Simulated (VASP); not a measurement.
Crystal: PdRh.

```
CELL_PARAMETERS angstrom
1.37921 0.79629 4.49525
-1.37921 0.79629 4.49525
0.00000 -1.59258 4.49525
ATOMIC_POSITIONS crystal
Pd 0.00000 0.00000 0.00000
Rh 0.50000 0.50000 0.50000
```

The cell comes from a database or a generator and needn't be the stable form of this composition.

| Property | Result |
| --- | --- |
| Program | VASP 6.6.1 |
| Task | relaxation of cell and atoms |
| Functional | PBEsol |
| Potentials or basis | VASP PAW PBE potentials, release 64 (Pd, Rh_pv) |
| Cutoff | 600 eV |
| k mesh | 10 × 10 × 10 |
| Occupations | fermi-dirac, width 0.05 eV |
| Spin | no spin polarisation |

At the start: pressure -12.3 GPa; volume 14.81 Å³/atom.

**Question.** Where does the relaxation end?

**Answer.** Over 15 steps the energy falls by 33.8 meV/atom and the volume is 13.98 Å³/atom (-5.6 %); space group R-3m (No. 166, to 0.05 Å).

Step by step:
```tsv
step	energy change (eV)	largest force (eV/Å)	pressure (GPa)	volume (Å³)
1	0.0000	0.0000	-12.32	29.62
2	0.2421	0.0000	37.51	25.00
3	-0.0674	0.0000	-0.55	28.03
4	-0.0675	0.0000	-0.04	27.98
5	-0.0675	0.0000	0.24	27.94
6	-0.0676	0.0000	-0.40	28.02
7	-0.0676	0.0000	-0.10	27.99
8	-0.0676	0.0000	-0.05	27.99
9	-0.0676	0.0000	-0.34	28.00
10	-0.0676	0.0000	-0.25	27.99
11	-0.0676	0.0000	-0.27	27.99
12	-0.0676	0.0000	-0.23	27.99
13	-0.0676	0.0000	0.35	27.92
14	-0.0676	0.0000	-0.02	27.97
15	-0.0676	0.0000	0.04	27.96
```

Final structure:
```yaml
crystal:
  lattice:
    - [1.35436, 0.78194, 4.40070]
    - [-1.35436, 0.78194, 4.40070]
    - [0.00000, -1.56388, 4.40070]
  atoms:
    - { symbol: Pd, position: [0.00000, 0.00000, 0.00000] }
    - { symbol: Rh, position: [0.50000, 0.50000, 0.50000] }
```

Caveat: the PAW data sets were made with another functional, which shifts forces and pressure a little.

The PBEsol cell relaxation behind this (2 atoms in its input) took 14 min (wall time) on one MPI rank of Intel Xeon Platinum 8488C (Sapphire Rapids). Launch command: `mpirun -np 1 vasp_std > vasp.out`. The host was shared, so the time is rough.
